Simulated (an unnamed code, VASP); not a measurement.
One calculation of Pd3F, two programs

```
Pd F
1.0
     2.78759    0.00000    0.00000
     0.00000    2.78759    0.00000
     0.00000    0.00000   19.38733
Pd F
3 1
Direct
  0.50000 0.50000 0.20632
  0.00000 0.00000 0.30657
  0.50000 0.50000 0.40683
  0.66667 0.00000 0.48142
```

Alike in both runs: functional PBE; k mesh 10 × 10 × 1; occupations gaussian, width 0.1 eV; no spin polarisation.

The unnamed code relaxed the structure, and its values are those at the end. VASP's run is a single point on that final structure, the one shown.

|  | VASP | unnamed code |
| --- | --- | --- |
| version | VASP 6.6.1 | unnamed code |
| potentials or method | VASP PAW PBE potentials, release 64 (Pd, F) | scalar-relativistic, plane waves, PAW |
| plane-wave cutoff (eV) | 520 | 420 |
| valence electrons in the cell | 37 | 61 |

The unnamed code gave:

```
gap on the k mesh at the Fermi level (eV)  : none
rms of the force components (eV/Å)         : 0.077
work function, face that differs most (eV) : 5.07
```

Task: What did VASP give for the same quantities?

Result: gap on the k mesh at the Fermi level (eV): none; rms of the force components (eV/Å): 0.078; work function, face that differs most (eV): 5.03.

A gap of «none» marks a metal or a gap that the smearing closes. The two sets of potentials don't hold the same shells in valence.

Caveats: an odd number of electrons without spin polarisation forces a metal; a magnetic or distorted state may lie lower.

Time and hardware:

|  | unnamed code | VASP |
| --- | --- | --- |
| wall time | 78 s | not given |
| run on | 1 thread | 1 core |
| processor | Arm Neoverse V1 | Intel Xeon 6975P-C (Granite Rapids) |
| launch command | `dft run input.yaml --threads 1 --pin off --max-ram 3072MiB --backend cpu --events-out ev --progress --plain --runs-dir out` | `mpirun -np 1 vasp_std > vasp.out` |

Each time is that of a single run on a host shared with other jobs, which can slow it. The unnamed code's time covers its whole relaxation, of 4 steps. The unnamed code was a development build. These times show the scale of the cost.
